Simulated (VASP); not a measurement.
# NbAu2 (P6/mmm) in VASP: single point with r2SCAN

Aim: the single point of NbAu2 with r2SCAN.

Everything below comes from runs of VASP 6.6.1. Logs are shortened: lines on timing, memory, paths and dates and some standing lists are left out, and cuts for length are marked.

## Step 1: The cell of the first run

The structure is hexagonal, space group P6/mmm (No. 191). The conventional cell has a = 4.662 Å, b = 4.662 Å, c = 2.743 Å, α = 90.00°, β = 90.00°, γ = 120.00°. Within 3.6 Å of Nb (site symmetry 6/mmm) lie 2 Nb at 2.74 Å and 12 Au at 3.02 Å. Au (site symmetry -6m2) has 5 Au at 2.69 to 2.74 Å and 6 Nb at 3.02 Å within 3.5 Å.

## Step 2: Single point, r2SCAN

Contents of POSCAR:

```
NbAu2
1.0
    4.6622043823     -0.0000002878      0.0000000000
   -2.3311019419      4.0375875766      0.0000000000
    0.0000000000      0.0000000000      2.7427806568
Nb Au
1 2
Direct
    0.0000000000      0.0000000000      0.0000000000
    0.6666666667      0.3333333333      0.5000000000
    0.3333333333      0.6666666667      0.5000000000
```

Contents of INCAR.step1:

```
  ALGO = Normal
  EDIFF = 1E-5
  ENCUT = 550
  GGA = PE
  GGA_COMPAT = F
  ISMEAR = 0
  LASPH = T
  LCHARG = F
  LREAL = F
  LWAVE = T
  NBANDS = 24
  NELM = 120
  PREC = Accurate
  SIGMA = 0.1
```

Contents of INCAR.step2:

```
  ALGO = Normal
  EDIFF = 1E-6
  ENCUT = 550
  GGA_COMPAT = F
  ISIF = 2
  ISMEAR = 0
  ISTART = 1
  LASPH = T
  LCHARG = F
  LMIXTAU = T
  LREAL = F
  LWAVE = F
  METAGGA = R2SCAN
  NBANDS = 24
  NELM = 120
  PREC = Accurate
  SIGMA = 0.1
```

Contents of KPOINTS:

```
k-points
0
Gamma
  12 12 16
```

Potentials or basis: VASP PAW PBE potentials, release 64 (Nb_sv, Au).

The run is started by

```bash
$ cat potpaw_PBE.64/Nb_sv/POTCAR potpaw_PBE.64/Au/POTCAR > POTCAR
$ cp INCAR.step1 INCAR
$ mpirun -np 1 vasp_std > vasp.out
$ cp INCAR.step2 INCAR
$ mpirun -np 1 vasp_std > vasp.out
```

OUTCAR:

```text
EDIFF = 1E-6
   ENCUT = 550
   ISIF = 2
   ISMEAR = 0
   ISTART = 1
   LASPH = T
   LREAL = F
   METAGGA = R2SCAN
   NELM = 120
   PREC = Accurate

 ion  position               nearest neighbor table
   1  0.000  0.000  0.000-   2 3.02   3 3.02   2 3.02   3 3.02   3 3.02   3 3.02   2 3.02   2 3.02
                             2 3.02   2 3.02   3 3.02   3 3.02
   2  0.667  0.333  0.500-   3 2.69   3 2.69   3 2.69   1 3.02   1 3.02   1 3.02   1 3.02   1 3.02
                             1 3.02
   3  0.333  0.667  0.500-   2 2.69   2 2.69   2 2.69   1 3.02   1 3.02   1 3.02   1 3.02   1 3.02
                             1 3.02

  LATTYP: Found a hexagonal cell.
 ALAT       =     4.6622043823
 C/A-ratio  =     0.5883012481

  Lattice vectors:

 A1 = (   4.6622043823,  -0.0000002878,   0.0000000000)
 A2 = (  -2.3311019419,   4.0375875766,   0.0000000000)
 A3 = (   0.0000000000,   0.0000000000,   2.7427806568)

Analysis of symmetry for initial positions (statically):
=====================================================================
 Subroutine PRICEL returns:
 Original cell was already a primitive cell.

 Routine SETGRP: Setting up the symmetry group for a
 hexagonal supercell.

 Subroutine GETGRP returns: Found 24 space group operations
 (whereof 24 operations were pure point group operations)
 out of a pool of 24 trial point group operations.

The static configuration has the point symmetry D_6h.

Analysis of symmetry for dynamics (positions and initial velocities):
=====================================================================
 Subroutine PRICEL returns:
 Original cell was already a primitive cell.

 Routine SETGRP: Setting up the symmetry group for a
 hexagonal supercell.

 Subroutine GETGRP returns: Found 24 space group operations
 (whereof 24 operations were pure point group operations)
 out of a pool of 24 trial point group operations.

The dynamic configuration has the point symmetry D_6h.

 Subroutine INISYM returns: Found 24 space group operations
 (whereof 24 operations are pure point group operations),
 and found     1 'primitive' translations

----------------------------------------------------------------------------------------

                                     Primitive cell

  volume of cell :      51.6303

  direct lattice vectors                    reciprocal lattice vectors
     4.662204382 -0.000000288  0.000000000     0.214490819  0.123836314  0.000000000
    -2.331101942  4.037587577  0.000000000     0.000000015  0.247672655  0.000000000
     0.000000000  0.000000000  2.742780657     0.000000000  0.000000000  0.364593500

  length of vectors
     4.662204382  4.662204382  2.742780657     0.247672655  0.247672655  0.364593500

  position of ions in fractional coordinates (direct lattice)
     0.000000000  0.000000000  0.000000000
     0.666666667  0.333333333  0.500000000
     0.333333333  0.666666667  0.500000000

  ion indices of the primitive-cell ions
   primitive index   ion index
                 1           1
                 2           2
                 3           3

----------------------------------------------------------------------------------------

 KPOINTS: k-points

Automatic generation of k-mesh.
 Grid dimensions read from file:
 generate k-points for:   12   12   16

 Generating k-lattice:

  Cartesian coordinates                     Fractional coordinates (reciprocal lattice)
     0.017874235  0.010319693  0.000000000     0.083333333  0.000000000  0.000000000
     0.000000001  0.020639388  0.000000000     0.000000000  0.083333333  0.000000000
     0.000000000  0.000000000  0.022787094     0.000000000  0.000000000  0.062500000

  Length of vectors
     0.020639388  0.020639388  0.022787094

  Shift w.r.t. Gamma in fractional coordinates (k-lattice)
     0.000000000  0.000000000  0.000000000

 Subroutine IBZKPT returns following result:
 ===========================================

 Found    171 irreducible k-points:

 Following reciprocal coordinates:
            Coordinates               Weight
  0.000000  0.000000  0.000000      1.000000
  0.083333  0.000000  0.000000      6.000000
  0.166667 -0.000000  0.000000      6.000000
  0.250000  0.000000  0.000000      6.000000
  0.333333  0.000000  0.000000      6.000000
  0.416667  0.000000  0.000000      6.000000
[... 16 lines left out ...]
  0.250000  0.000000  0.062500     12.000000
  0.333333  0.000000  0.062500     12.000000
 [... further k-points ...]
   k-points           NKPTS =    171   k-points in BZ     NKDIM =    171   number of bands    NBANDS=     24
   number of dos      NEDOS =    301   number of ions     NIONS =      3
   total plane-waves  NPLWV =  31104
   dimension x,y,z NGX =    36 NGY =   36 NGZ =   24
   dimension x,y,z NGXF=    72 NGYF=   72 NGZF=   48
   ions per type =               1   2
   NGX,Y,Z   is equivalent  to a cutoff of  12.84, 12.84, 14.55 a.u.
   NGXF,Y,Z  is equivalent  to a cutoff of  25.67, 25.67, 29.09 a.u.
 SYSTEM =  unknown system
   PREC   = accura    normal or accurate (medium, high low for compatibility)
   ISTART =      1    job   : 0-new  1-cont  2-samecut
   ICHARG =      0    charge: 1-file 2-atom 10-const
   ISPIN  =      1    spin polarized calculation?
   LNONCOLLINEAR =      F non collinear calculations
   LSORBIT =      F    spin-orbit coupling
   LASPH  =      T    aspherical Exc in radial PAW
   ENCUT  =  550.0 eV  40.42 Ry    6.36 a.u.   8.92  8.92  5.24*2*pi/ulx,y,z
   NELM   =    120;   NELMIN=  2; NELMDL=  0     # of ELM steps
   EDIFF  = 0.1E-05   stopping-criterion for ELM
   LREAL  =      F    real-space projection
   EDIFFG = 0.1E-04   stopping-criterion for IOM
   NSW    =      0    number of steps for IOM
   IBRION =     -1    ionic relax: 0-MD 1-quasi-New 2-CG
   NFREE  =      0    steps in history (QN), initial steepest desc. (CG)
   ISIF   =      2    stress and relaxation
   ISYM   =      2    0-nonsym 1-usesym 2-fastsym
   POTIM  = 0.5000    time-step for ionic-motion
   TEBEG  =    0.0;   TEEND  =   0.0 temperature during run
   PSTRESS=    0.0 pullay stress
   NELECT =      35.0000    total number of electrons
   NUPDOWN=      -1.0000    fix difference up-down
   EMIN   =  10.00;   EMAX   =-10.00  energy-range for DOS
   EFERMI =   0.00;   METHOD = LEGACY
   ISMEAR =     0;   SIGMA  =   0.10  broadening in eV -4-tet -1-fermi 0-gaus
   EFERMI_NEDOS =   21; number of points for ismear=-14 and -15
   IALGO  =     38    algorithm
   IMIX   =      4    mixing-type and parameters
     AMIX     =   0.40;   BMIX     =  1.00
     AMIX_MAG =   1.60;   BMIX_MAG =  1.00
  volume/ion in A,a.u.               =      17.21       116.14
  Fermi-wavevector in a.u.,A,eV,Ry     =   1.438123  2.717659 28.139544  2.068198
  Thomas-Fermi vector in A             =   2.557125
   LORBIT       =      0    0 simple, 1 ext, 2 COOP (PROOUT), +10 PAW based schemes
   METAGGA = R2SCAN    functional components
   LHFCALC =     F    Hartree Fock is set to
   AEXX    =    0.0000 exact exchange contribution
   IVDW    =     0    specifies the selected vdW correction
   LEPSILON=     F    determine dielectric tensor
   LRPA    =     F    only Hartree local field effects (RPA)
 non-spin polarized calculation
 Gauss-broadening in eV      SIGMA  =   0.10
  energy-cutoff  :      550.00
  volume of cell :       51.63
 maximum number of plane-waves:      1535
 NGX is ok and might be reduce to    36
   NGX = 17   NGY = 17   NGZ = 11

 number of electron      35.0000001 magnetization

 Free energy of the ion-electron system (eV)
  ---------------------------------------------------
  ext. energy  EPLUGINS =         0.00000000
  ---------------------------------------------------
  free energy    TOTEN  =      -126.52734076 eV

  energy without entropy =     -126.52064141  energy(sigma->0) =     -126.52399109

 E-fermi :  10.9125     XC(G=0): -13.7692

 val. band max:       10.9048678642   @ k =   0.0833   0.0000   0.3750
 cond. band min:      10.9128959347   @ k =   0.2500   0.0000   0.2500
 fundamental gap:      0.0080280704
 Fermi energy:        10.9124780758

 k-point     1 :       0.0000    0.0000    0.0000
  band No.  band energies     occupation
      1     -46.6909      2.00000
      2     -22.1059      2.00000
      3     -22.1059      2.00000
      4     -21.1064      2.00000
      5       0.8287      2.00000
      6       3.3024      2.00000
[... 16 lines left out ...]
     23      17.0293      0.00000
     24      18.3724      0.00000

 k-point     2 :       0.0833    0.0000    0.0000
  band No.  band energies     occupation
      1     -46.6909      2.00000
      2     -22.1067      2.00000
      3     -22.1059      2.00000
      4     -21.1065      2.00000
      5       0.9147      2.00000
      6       3.3282      2.00000
[... 16 lines left out ...]
     23      16.2931      0.00000
     24      18.7662      0.00000

 k-point     3 :       0.1667   -0.0000    0.0000
  band No.  band energies     occupation
      1     -46.6908      2.00000
      2     -22.1088      2.00000
      3     -22.1059      2.00000
      4     -21.1066      2.00000
      5       1.1643      2.00000
      6       3.4046      2.00000
[... 16 lines left out ...]
     23      15.1647      0.00000
     24      19.0540      0.00000

 k-point     4 :       0.2500    0.0000    0.0000
  band No.  band energies     occupation
      1     -46.6906      2.00000
      2     -22.1116      2.00000
      3     -22.1058      2.00000
      4     -21.1067      2.00000
      5       1.5499      2.00000
      6       3.5281      2.00000
[... 16 lines left out ...]
     23      15.4502      0.00000
     24      19.5269      0.00000

 k-point     5 :       0.3333    0.0000    0.0000
  band No.  band energies     occupation
      1     -46.6905      2.00000
      2     -22.1143      2.00000
      3     -22.1058      2.00000
      4     -21.1069      2.00000
      5       2.0181      2.00000
      6       3.3686      2.00000
[... 16 lines left out ...]
     23      16.1385      0.00000
     24      20.2994      0.00000

 k-point     6 :       0.4167    0.0000    0.0000
  band No.  band energies     occupation
      1     -46.6904      2.00000
      2     -22.1163      2.00000
      3     -22.1057      2.00000
      4     -21.1070      2.00000
      5       2.4764      2.00000
      6       3.1212      2.00000
[... 16 lines left out ...]
     23      16.5929      0.00000
     24      21.3292      0.00000
[... 379 lines left out ...]
 k-point    21 :       0.0833    0.0000    0.0625
  band No.  band energies     occupation
      1     -46.6843      2.00000
      2     -22.1005      2.00000
      3     -22.0998      2.00000
      4     -21.1618      2.00000
      5       1.0232      2.00000
      6       3.4137      2.00000
[... 16 lines left out ...]
     23      16.5203      0.00000
     24      18.7619      0.00000

 k-point    22 :       0.1667   -0.0000    0.0625
  band No.  band energies     occupation
      1     -46.6842      2.00000
      2     -22.1026      2.00000
      3     -22.0998      2.00000
      4     -21.1619      2.00000
      5       1.2711      2.00000
      6       3.4864      2.00000
[... 16 lines left out ...]
     23      15.4503      0.00000
     24      19.0526      0.00000

 k-point    23 :       0.2500    0.0000    0.0625
  band No.  band energies     occupation
      1     -46.6841      2.00000
      2     -22.1053      2.00000
      3     -22.0997      2.00000
      4     -21.1619      2.00000
      5       1.6550      2.00000
      6       3.6018      2.00000
[... 16 lines left out ...]
     23      15.5326      0.00000
     24      19.5550      0.00000

 k-point    24 :       0.3333    0.0000    0.0625
  band No.  band energies     occupation
      1     -46.6840      2.00000
      2     -22.1080      2.00000
      3     -22.0997      2.00000
      4     -21.1620      2.00000
      5       2.1234      2.00000
      6       3.4477      2.00000
[... 16 lines left out ...]
     23      16.1796      0.00000
     24      20.3711      0.00000

 [... further k-points ...]
[... 5 lines left out ...]
  --------------------------------------------------------------------------------------
  -------------------------------------------------------------------------------------
  Total        0.0080789      0.0080789      0.0689630      0.0000000     -0.0000000      0.0000000
  in kB        0.2507020      0.2507020      2.1400434      0.0000000     -0.0000000      0.0000000
  external PRESSURE =       0.8804825 kB  Pullay stress =       0.0000000 kB

 VOLUME and BASIS-vectors are now :
 -----------------------------------------------------------------------------
  energy-cutoff  :      550.00
  volume of cell :       51.63
      direct lattice vectors                 reciprocal lattice vectors
     4.662204382 -0.000000288  0.000000000     0.214490819  0.123836314  0.000000000
    -2.331101942  4.037587577  0.000000000     0.000000015  0.247672655  0.000000000
     0.000000000  0.000000000  2.742780657     0.000000000  0.000000000  0.364593500

 POSITION                                       TOTAL-FORCE (eV/Angst)
 -----------------------------------------------------------------------------------
      0.00000      0.00000      0.00000        -0.000000     -0.000000      0.000000
      2.33110      1.34586      1.37139         0.000000      0.000000      0.000000
      0.00000      2.69172      1.37139        -0.000000     -0.000000     -0.000000
 -----------------------------------------------------------------------------------
    total drift:                                0.000000      0.000000     -0.000000

  FREE ENERGIE OF THE ION-ELECTRON SYSTEM (eV)
  ---------------------------------------------------
  free  energy   TOTEN  =      -126.5273407603 eV

  energy  without entropy=     -126.5206414126  energy(sigma->0) =     -126.52399109
```

It took 16 min on 1 thread of Oxide Virtual Turin-like, shared host; peak memory 0.32 GiB.

Results:

| Quantity | Value |
| --- | --- |
| Free energy | -126.5273 eV |
| Pressure | 0.1 GPa |
| Band gap on the k mesh | zero (an odd number of electrons rules out a gap without spin polarisation) |

Caveat: the PAW data sets were made with another functional, which shifts forces and pressure a little; spin-orbit coupling is left out, which moves the levels of the heavy elements.
